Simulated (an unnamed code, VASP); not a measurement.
# Cu3SbS4: VASP beside the unnamed code

Aim: how closely do two programs agree when they are given the same cell, functional and k mesh?

Method: plane waves, with VASP 6.6.1 beside it; single point at LDA, in the unnamed code.

**1. The starting structure**

Symmetry: I-42m, No. 121, tetragonal system. The conventional cell has a = 5.391 Å, b = 5.391 Å, c = 10.763 Å, α = 90.00°, β = 90.00°, γ = 90.00°. Nearest to Sb lie 4 S at 2.38 Å. Nearest to Cu lie 4 S at 2.33 Å. Nearest to Cu lie 4 S at 2.31 Å. Nearest to S lie 3 Cu at 2.31 to 2.33 Å and 1 Sb at 2.38 Å. Farther neighbours and most contacts between anions are not listed.

**2. The unnamed code: single point, LDA**

The unnamed code runs on its default PAW (the set named soft_2) files.

A single point gives forces, pressure and levels at one fixed geometry, so differences don't come from the geometry; what else differs is listed under the comparison.

Input file input.yaml:

```yaml
crystal:
  lattice:
    - [-2.69555, 2.69555, 5.38165]
    - [2.69555, -2.69555, 5.38165]
    - [2.69555, 2.69555, -5.38165]
  atoms:
    - { symbol: Sb, position: [0.0, 0.0, 0.0] }
    - { symbol: Cu, position: [0.5, 0.5, 0.0] }
    - { symbol: Cu, position: [0.75, 0.25, 0.5] }
    - { symbol: Cu, position: [0.25, 0.75, 0.5] }
    - { symbol: S, position: [0.87469, 0.38315, 0.0] }
    - { symbol: S, position: [0.12531, 0.12531, 0.50846] }
    - { symbol: S, position: [0.38315, 0.87469, 0.0] }
    - { symbol: S, position: [0.61685, 0.61685, 0.49154] }
hamiltonian:
  xc: lda
  pseudopotentials: { kind: paw }
kpoints:
  mp_grid: { grid: [8, 8, 8] }
scf:
  occupations: { method: gaussian, width: 0.01 }
  n_extra_bands: 6
output:
  forces: true
  stress: true
  eigenvalues: true
```

Launch:

```sh
dft run input.yaml --threads 4 --pin off --max-ram 9216MiB --backend cpu --events-out ev --progress --plain --runs-dir out
```

Numbers of over 12 decimals in the logs are rounded to 6 here.

The log of the run:

```text
scf.n_extra_bands = 6 over 48 filled bands (N_el = 96.0): the run solves 54 bands
Engine: dft, aarch64-unknown-linux-gnu
Pseudopotentials: kind: paw
Pseudopotential: Sb, paw, valence charge 15, recommended cutoff 420 eV (normal), Sb.paw
Pseudopotential: Cu, paw, valence charge 19, recommended cutoff 420 eV (normal), Cu.paw
Pseudopotential: S, paw, valence charge 6, recommended cutoff 420 eV (normal), S.paw
Functional definition: SPW92
  exchange = slater_x
  correlation = pw_c
Crystal: 8 atoms, lattice volume = 156.412 Å³
Basis set: ecut = 420 eV, 3001 PW (Γ)
Bands: 54, of which v1, the nominal top of the filled ones, is band 48 counted from 1 (47 counted from 0)
Symmetry: 8 space group operations
Space group: I-42m (ITA 121), of the structure as read, at distance tolerance 5.4e-5 Å
k-points: 59 of 512 (time reversal used)
Non-local potential: Sb, projectors of the file, l = 0: 2, l = 1: 2, l = 2: 2, l = 3: 2
Non-local potential: Cu, projectors of the file, l = 0: 3, l = 1: 2, l = 2: 3, l = 3: 1
Non-local potential: S, projectors of the file, l = 0: 2, l = 1: 2, l = 2: 2
PAW form: soft (Blöchl's): semilocal exchange-correlation on the pseudo side does not see the compensation charge
PAW frozen core: Sb, regenerated for the run's functional, and the local potential with it (the file was generated under x = pbe(κ = 0.804, μ = 0.219515), c = pbe(β = 0.066725))
PAW frozen core: Cu, regenerated for the run's functional, and the local potential with it (the file was generated under x = pbe(κ = 0.804, μ = 0.219515), c = pbe(β = 0.066725))
PAW frozen core: S, regenerated for the run's functional, and the local potential with it (the file was generated under x = pbe(κ = 0.804, μ = 0.219515), c = pbe(β = 0.066725))
PAW one-centre angular grid: Sb, 590 points (default); XC on 64 Gauss nodes
PAW one-centre angular grid: Cu, 590 points (default); XC on 64 Gauss nodes
PAW one-centre angular grid: S, 110 points (default); XC on 64 Gauss nodes
Initial density: superposition of atomic densities (neutral atoms: chi_scale 0, normalization atom), corrected by the library's trained network
Initial wavefunctions: pseudopotential atomic-orbital guess
Functional: x = slater, c = lda
SCF iter   1: F=—  HF=-29482.890820 eV  |F-HF|=—  |Δ(HF+E_count)|=         —  Δρ=1.20e-2  dr2=1.23e-1  ethr=1.77e-3  ⟨swp⟩=6.9  Hψ=13082  notcnv=0
preconditioner: auto → Resta (q_TF=auto, 2.515 Å⁻¹)  ε∞=11.2  [insulator: Δε(μ)=0.019 eV  Ē_g=7.337 eV  σ=0.010 eV  W_gap=0.78  n_scr=36 (ndim 8)  ℏωp=23.4 eV  f_vac=0.046  D(μ)=0.35/eV (n_scr^D=0)  ε∞_Penn≈11.2]
SCF iter   2: F=—  HF=-29482.883812 eV  |F-HF|=—  |Δ(HF+E_count)|=   7.01e-3  Δρ=9.34e-3  dr2=1.14e-1  ethr=1.28e-4  ⟨swp⟩=2.0  Hψ=6859  notcnv=0  defer=106
SCF iter   3: F=—  HF=-29482.860645 eV  |F-HF|=—  |Δ(HF+E_count)|=   2.32e-2  Δρ=4.34e-3  dr2=1.66e-2  ethr=1.19e-4  ⟨swp⟩=2.0  Hψ=4526  notcnv=0  defer=106
SCF iter   4: F=—  HF=-29482.856533 eV  |F-HF|=—  |Δ(HF+E_count)|=   4.11e-3  Δρ=1.18e-3  dr2=1.36e-3  ethr=1.73e-5  ⟨swp⟩=2.0  Hψ=4315  notcnv=0  defer=106
SCF iter   5: F=—  HF=-29482.856631 eV  |F-HF|=—  |Δ(HF+E_count)|=   9.81e-5  Δρ=1.34e-3  dr2=1.91e-3  ethr=1.42e-6  ⟨swp⟩=2.6  Hψ=6130  notcnv=0  defer=106
SCF iter   6: F=—  HF=-29482.856287 eV  |F-HF|=—  |Δ(HF+E_count)|=   3.44e-4  Δρ=1.38e-4  dr2=2.61e-5  ethr=1.42e-6  ⟨swp⟩=2.0  Hψ=4501  notcnv=0  defer=106
SCF iter   7: F=—  HF=-29482.856385 eV  |F-HF|=—  |Δ(HF+E_count)|=   9.77e-5  Δρ=5.38e-5  dr2=3.95e-6  ethr=2.72e-8  ⟨swp⟩=2.6  Hψ=5595  notcnv=0  defer=106
SCF iter   8: F=—  HF=-29482.856385 eV  |F-HF|=—  |Δ(HF+E_count)|=   2.58e-8  Δρ=1.75e-5  dr2=4.00e-7  ethr=4.12e-9  ⟨swp⟩=2.0  Hψ=4157  notcnv=0  defer=106
SCF iter   9: F=-29482.856385 eV  HF=-29482.856385 eV  |F-HF|=9.69e-8  |Δ(HF+E_count)|=   1.63e-8  Δρ=8.07e-6  dr2=8.23e-8  ethr=1.04e-10  ⟨swp⟩=9.3  Hψ=12690  notcnv=0
SCF 1 converged in 9 iterations: F = -29482.856385 eV  dr2 = 8.23e-8
  greatest PAW one-centre occupation: 1.000 electrons in one spin orbital (limit 2), on the Cu atom at site 1 (counted from 0), in its partial waves of l = 0
SCF converged after 9 iterations
Free energy (F): -29482.856385 eV
Harris-Foulkes:  -29482.856385 eV  (|F-HF|=9.69e-8)
Internal energy: -29482.856355 eV  (E = F + TS)
E sigma→0 (E₀):  -29482.856370 eV
Entropy (-TS):   -0.000029 eV (-0.004 meV/atom)
Fermi energy:    8.417410 eV
--- Per-component energies (eV) ---
  E_band       = -1690.023252
  E_kinetic    = 1537.867684
  E_local      = -19082.344657  (includes V_loc(G=0)·N_el)
  E_nonlocal   = 1688.907503
  E_hartree    = 8431.235257
  E_xc         = -786.549165
  E_vxc        = -790.349300  (∫ρ·V_xc dr)
  E_paw        = -11499.916605  (= ΣΔE_a)
  E_vpaw       = -1906.606457  (= ΣTr[D̂ρ^β])
  E_aug_tail   = 0.000599  (compensation charges beyond the density's cutoff)
  E_ewald      = -9774.577565
  E_core_change = 2.520594  (= ΣΔE_core)
  E_smearing   = -0.000029  (= −TS)
  E_closure    = 0.000000  (closes the sum)
  Σ components = -29482.856385   (vs F -29482.856385, Δ=0.00e0)
--- Forces (eV/Å), atoms counted from 1 ---
  atom   1  Sb    -0.00000000     0.00000000     0.00000000
  atom   2  Cu    -0.00000000     0.00000000     0.00000000
  atom   3  Cu    -0.00000000     0.00000000     0.00000000
  atom   4  Cu    -0.00000000    -0.00000000     0.00000000
  atom   5  S      0.53420352    -0.53420352     0.52415492
  atom   6  S      0.53420352     0.53420352    -0.52415492
  atom   7  S     -0.53420352     0.53420352     0.52415492
  atom   8  S     -0.53420352    -0.53420352    -0.52415492
  max |Σ_I F_I| component: 2.22e-16 eV/Å
--- Stress (GPa, compression-positive) ---
       -4.083687       0.000000       0.000000
        0.000000      -4.083687      -0.000000
        0.000000      -0.000000      -3.978426
  P = ⅓ Tr σ = -4.0486 GPa (-40.486 kbar)
--- Band table (eV; the first three rows and the last of 59) ---
  k-point 0: bands = [... 44 lower, 6.8859, 8.1842, 8.4183, 8.4393, 8.4393, 9.8862, 11.2844, 11.2844, ... 2 higher]
  k-point 1: bands = [... 44 lower, 7.0626, 7.6377, 8.1899, 8.4002, 8.8349, 10.2639, 11.1880, 11.2672, ... 2 higher]
  k-point 2: bands = [... 44 lower, 7.0854, 7.4362, 7.6336, 8.2760, 8.9856, 10.8506, 11.1725, 11.2264, ... 2 higher]
  k-point 58: bands = [... 44 lower, 7.1921, 7.1947, 7.4723, 7.4723, 9.3081, 9.9817, 10.0609, 10.0609, ... 2 higher]
```

Run time: 11 s. Hardware: 4 threads of Arm Neoverse V2, shared host; peak memory 0.68 GiB; 42 s of CPU time.

Reading the cycles: dr2 is the Hartree energy of the density residual (eV), the measure of convergence; HF is the Harris–Foulkes estimate of the energy, which meets the free energy F at convergence.

The run ends at a pressure of -4.05 GPa, with forces up to 0.92 eV/Å.

**3. VASP: single point, LDA**

The same cell, functional (in two slightly different forms), mesh and smearing now go to VASP, with its own data sets and cutoff.

Lines of VASP's logs that name or quote its potential files are left out.

Input file INCAR:

```
SYSTEM = Cu3SbS4
PREC = Accurate
ENCUT = 400
EDIFF = 1E-07
NELM = 100
ISMEAR = 0
SIGMA = 0.01
LREAL = .FALSE.
ALGO = Normal
GGA = CA
NBANDS = 39
LORBIT = 11
LWAVE = .FALSE.
LCHARG = .FALSE.
KPAR = 4
```

Input file POSCAR:

```
Cu3SbS4
1.0
   -2.6955500000      2.6955500000      5.3816500000
    2.6955500000     -2.6955500000      5.3816500000
    2.6955500000      2.6955500000     -5.3816500000
Sb Cu S
1 3 4
Direct
    0.0000000000      0.0000000000      0.0000000000
    0.5000000000      0.5000000000      0.0000000000
    0.7500000000      0.2500000000      0.5000000000
    0.2500000000      0.7500000000      0.5000000000
    0.8746900000      0.3831500000      0.0000000000
    0.1253100000      0.1253100000      0.5084600000
    0.3831500000      0.8746900000      0.0000000000
    0.6168500000      0.6168500000      0.4915400000
```

Input file KPOINTS:

```
Automatic mesh
0
Gamma
8 8 8
0 0 0
```

Potentials, in the order of the species: Sb, Cu and S (PBE family, release 64).

Launch:

```sh
mpirun -np 4 vasp_std
```

The log of the run:

```text
[banner, memory and clock lines left out]
running    4 mpi-ranks, on    1 nodes
 distrk:  each k-point on    1 cores,    4 groups
 distr:  one band on    1 cores,    1 groups

 POSCAR found type information on POSCAR SbCuS
 POSCAR found :  3 types and       8 ions
|                                                                             |
|               ----> ADVICE to this user running VASP <----                  |
|                                                                             |
|     You enforced a specific xc type in the INCAR file but a different       |
|     [... a line on the potential file left out ...]
|     I HOPE YOU KNOW WHAT YOU ARE DOING!                                     |
|                                                                             |

 LDA part: xc-table for (Slater(with rela. corr.)+CA(PZ))
 , standard interpolation
 POSCAR, INCAR and KPOINTS ok, starting setup
 FFT: planning ... GRIDC
 FFT: planning ... GRID_SOFT
 FFT: planning ... GRID
 WAVECAR not read
 entering main loop
       N       E                     dE             d eps       ncg     rms          rms(c)
DAV:   1     0.505370990880E+03    0.50537E+03   -0.21667E+04  4602   0.145E+03
DAV:   2     0.270118118994E+02   -0.47836E+03   -0.45990E+03  4707   0.360E+02
DAV:   3    -0.392114009526E+02   -0.66223E+02   -0.64052E+02  6669   0.155E+02
DAV:   4    -0.432272541989E+02   -0.40159E+01   -0.39710E+01  7260   0.407E+01
DAV:   5    -0.432857306302E+02   -0.58476E-01   -0.58389E-01  7255   0.558E+00    0.211E+01
DAV:   6    -0.447574593337E+02   -0.14717E+01   -0.81195E+01  6508   0.157E+02    0.155E+01
DAV:   7    -0.395124216541E+02    0.52450E+01   -0.19027E+01  5887   0.117E+02    0.721E+00
DAV:   8    -0.398202367033E+02   -0.30782E+00   -0.85587E+00  7788   0.381E+01    0.437E+00
DAV:   9    -0.396101653270E+02    0.21007E+00   -0.15619E+00  7011   0.239E+01    0.119E+00
DAV:  10    -0.396154557263E+02   -0.52904E-02   -0.13082E-01  6878   0.964E+00    0.855E-01
DAV:  11    -0.396168304661E+02   -0.13747E-02   -0.24238E-02  7125   0.447E+00    0.752E-01
DAV:  12    -0.396114020732E+02    0.54284E-02   -0.28826E-02  7767   0.358E+00    0.173E-01
DAV:  13    -0.396116718600E+02   -0.26979E-03   -0.48787E-03  7273   0.597E-01    0.993E-02
DAV:  14    -0.396116101928E+02    0.61667E-04   -0.13491E-04  7632   0.154E-01    0.558E-02
DAV:  15    -0.396115647114E+02    0.45481E-04   -0.14633E-04  7750   0.226E-01    0.118E-02
DAV:  16    -0.396115677572E+02   -0.30458E-05   -0.46735E-05  7302   0.567E-02    0.138E-02
DAV:  17    -0.396115674227E+02    0.33454E-06   -0.13513E-06  7273   0.233E-02    0.688E-03
DAV:  18    -0.396115673877E+02    0.34970E-07   -0.24138E-06  7295   0.127E-02    0.358E-03
DAV:  19    -0.396115673247E+02    0.62968E-07   -0.15924E-07  3386   0.664E-03
   1 F= -.39611567E+02 E0= -.39611555E+02  d E =-.244274E-04
```

Hardware: 4 MPI ranks of AMD EPYC 7R43 (Zen 3), shared host.

OUTCAR, selected parts (step 3):

```text
ion  position               nearest neighbor table
   1  0.000  0.000  0.000-   5 2.38   7 2.38   8 2.38   6 2.38
   2  0.500  0.500  0.000-   5 2.33   6 2.33   7 2.33   8 2.33
   3  0.750  0.250  0.500-   5 2.31   6 2.31   8 2.31   7 2.31
   4  0.250  0.750  0.500-   6 2.31   7 2.31   8 2.31   5 2.31
   5  0.875  0.383  0.000-   4 2.31   3 2.31   2 2.33   1 2.38
   6  0.125  0.125  0.508-   3 2.31   4 2.31   2 2.33   1 2.38
   7  0.383  0.875  0.000-   3 2.31   4 2.31   2 2.33   1 2.38
   8  0.617  0.617  0.492-   3 2.31   4 2.31   2 2.33   1 2.38

  LATTYP: Found a body centered tetragonal cell.
 ALAT       =     5.3911000000
 C/A-ratio  =     1.9964942220

 Subroutine GETGRP returns: Found  8 space group operations
 (whereof  8 operations were pure point group operations)

The static configuration has the point symmetry D_2d.

 Found     59 irreducible k-points:

   k-points           NKPTS =     59   k-points in BZ     NKDIM =     59   number of bands    NBANDS=     39

   dimension x,y,z NGX =    48 NGY =   48 NGZ =   48
   dimension x,y,z NGXF=    96 NGYF=   96 NGZF=   96

   ENCUT  =  400.0 eV  29.40 Ry    5.42 a.u.  10.75 10.75 10.75*2*pi/ulx,y,z

   NELECT =      62.0000    total number of electrons

 k-points in reciprocal lattice and weights: Automatic mesh
   0.00000000  0.00000000  0.00000000       0.002
   0.12500000  0.00000000  0.00000000       0.016
   0.25000000  0.00000000  0.00000000       0.016
   0.37500000  0.00000000 -0.00000000       0.016
   0.50000000  0.00000000  0.00000000       0.008
   0.12500000  0.12500000  0.00000000       0.016
   0.25000000  0.12500000 -0.00000000       0.031
   0.37500000  0.12500000  0.00000000       0.031
   0.50000000  0.12500000  0.00000000       0.031
[...]
-0.37500000 -0.37500000  0.37500000       0.004
   0.50000000  0.50000000  0.50000000       0.002

 average (electrostatic) potential at core
       1 -88.5021       2 -64.8739       3 -64.8882       4 -64.8882       5 -86.8487
       6 -86.8487       7 -86.8487       8 -86.8487

 E-fermi :   5.2097

 k-point     1 :       0.0000    0.0000    0.0000
  band No.  band energies     occupation
    ...
     28       3.6603      2.00000
     29       4.9968      2.00000
     30       5.1896      1.99555
     31       5.2100      0.97030
     32       5.2100      0.97014
     33       6.6709      0.00000
     34       8.0818      0.00000
     35       8.0818      0.00000
     36       8.1331      0.00000
     37       9.5931      0.00000
    ...

 k-point     2 :       0.1250    0.0000    0.0000
  band No.  band energies     occupation
    ...
     27       3.4874      2.00000
     28       3.7486      2.00000
     29       4.5788      2.00000
     30       5.0588      2.00000
     31       5.1362      2.00000
     32       5.5945      0.00000
     33       6.8789      0.00000
     34       7.9425      0.00000
     35       8.0161      0.00000
     36       8.3762      0.00000
    ...

 k-point     3 :       0.2500    0.0000    0.0000
  band No.  band energies     occupation
    ...
     27       3.6427      2.00000
     28       3.9007      2.00000
     29       4.1856      2.00000
     30       4.6818      2.00000
     31       4.9700      2.00000
     32       5.9482      0.00000
     33       7.4358      0.00000
     34       7.7090      0.00000
     35       7.8319      0.00000
     36       8.8915      0.00000
    ...

  Total       -3.6236470     -3.6236470     -3.5159240      0.0000000     -0.0000000      0.0000000
  in kB      -37.1181430    -37.1181430    -36.0147024      0.0000000     -0.0000000      0.0000000
  external PRESSURE =     -36.7503295 kB  Pullay stress =       0.0000000 kB

  energy-cutoff  :      400.00
  volume of cell :      156.41
      direct lattice vectors                 reciprocal lattice vectors
    -2.695550000  2.695550000  5.381650000     0.000000000  0.185490902  0.092908309
     2.695550000 -2.695550000  5.381650000     0.185490902  0.000000000  0.092908309
     2.695550000  2.695550000 -5.381650000     0.185490902  0.185490902  0.000000000

 POSITION                                       TOTAL-FORCE (eV/Angst)
 -----------------------------------------------------------------------------------
      0.00000      0.00000      0.00000        -0.000000      0.000000     -0.000000
      0.00000      0.00000      5.38165        -0.000000      0.000000      0.000000
      0.00000      2.69555      2.69082        -0.000000      0.000000     -0.000000
      2.69555      0.00000      2.69082        -0.000000      0.000000      0.000000
     -1.32497      1.32497      6.76925         0.539688     -0.539688      0.529245
      1.37058      1.37058     -1.38760         0.539688      0.539688     -0.529245
      1.32497     -1.32497      6.76925        -0.539688      0.539688      0.529245
      1.32497      1.32497      3.99405        -0.539688     -0.539688     -0.529245
 -----------------------------------------------------------------------------------
    total drift:                                0.000008      0.000008      0.000007

  FREE ENERGIE OF THE ION-ELECTRON SYSTEM (eV)
  ---------------------------------------------------
  free  energy   TOTEN  =       -39.6115673247 eV

  energy  without entropy=      -39.6115428973  energy(sigma->0) =      -39.61155511

 total charge
# of ion       s       p       d       tot
------------------------------------------
    1        1.151   1.150   0.117   2.417
    2        0.375   0.354   9.256   9.986
    3        0.385   0.377   9.255  10.017
    4        0.385   0.377   9.255  10.017
    5        1.328   2.321   0.000   3.649
    6        1.328   2.321   0.000   3.649
    7        1.328   2.321   0.000   3.649
    8        1.328   2.321   0.000   3.649
--------------------------------------------------
tot          7.608  11.540  27.883  47.031

[... 3 further parts left out ...]
```

This run has no spin polarisation, although Cu can carry a moment. The PAW data sets were made with PBE, though LDA sets exist; this is a small mismatch.

**4. Comparison**

Known differences besides the PAW data sets themselves: the two LDA forms differ slightly; the data sets hold 96 valence electrons in the unnamed code (default PAW (the set named soft_2) files) and 62 in VASP; the cutoff is 420 eV in the unnamed code and 400 eV in VASP; the unnamed code makes its cores anew for this functional, VASP keeps those of its PBE data sets. Total energies have different zeros and are not compared.

Compared:

| quantity | unnamed code | VASP | difference |
| --- | --- | --- | --- |
| pressure (GPa) | -4.05 | -3.68 | -0.37 |

Forces (eV/Å; atoms numbered as in POSCAR):

| atom | unnamed code x, y, z | VASP x, y, z |
| --- | --- | --- |
| Sb1 | 0.000, 0.000, 0.000 | 0.000, 0.000, 0.000 |
| Cu2 | 0.000, 0.000, 0.000 | 0.000, 0.000, 0.000 |
| Cu3 | 0.000, 0.000, 0.000 | 0.000, 0.000, 0.000 |
| Cu4 | 0.000, 0.000, 0.000 | 0.000, 0.000, 0.000 |
| S5 | 0.534, -0.534, 0.524 | 0.540, -0.540, 0.529 |
| S6 | 0.534, 0.534, -0.524 | 0.540, 0.540, -0.529 |
| S7 | -0.534, 0.534, 0.524 | -0.540, 0.540, 0.529 |
| S8 | -0.534, -0.534, -0.524 | -0.540, -0.540, -0.529 |

The forces differ by 3.8 meV/Å r.m.s., which is 1.0 % of the r.m.s. force of 0.38 eV/Å (both taken over all components).

**5. Outcome**

```yaml
r_m_s_force_difference_single_point_lda: 1.00 % of the r.m.s. force
```

What this shows: The r.m.s. force difference is 1.00 % of the r.m.s. force (single point, LDA), within the 3 % picked in this series as the mark of a large difference. Differences of this kind measure data sets and numerical settings, not the functional's error against experiment.

[Lines on the potential files, build, host, timing and source positions are cut from VASP's logs without a mark.]

[Logs are printed without paths, hosts, clocks, repeated set-up lines and the standing remarks that a program may print on its own settings, such as how far it seeks lower states.]

[Hosts, paths, dates, database ids (printed as entryN), source tags and the programs' standing remarks are cut or masked in the printed files.]
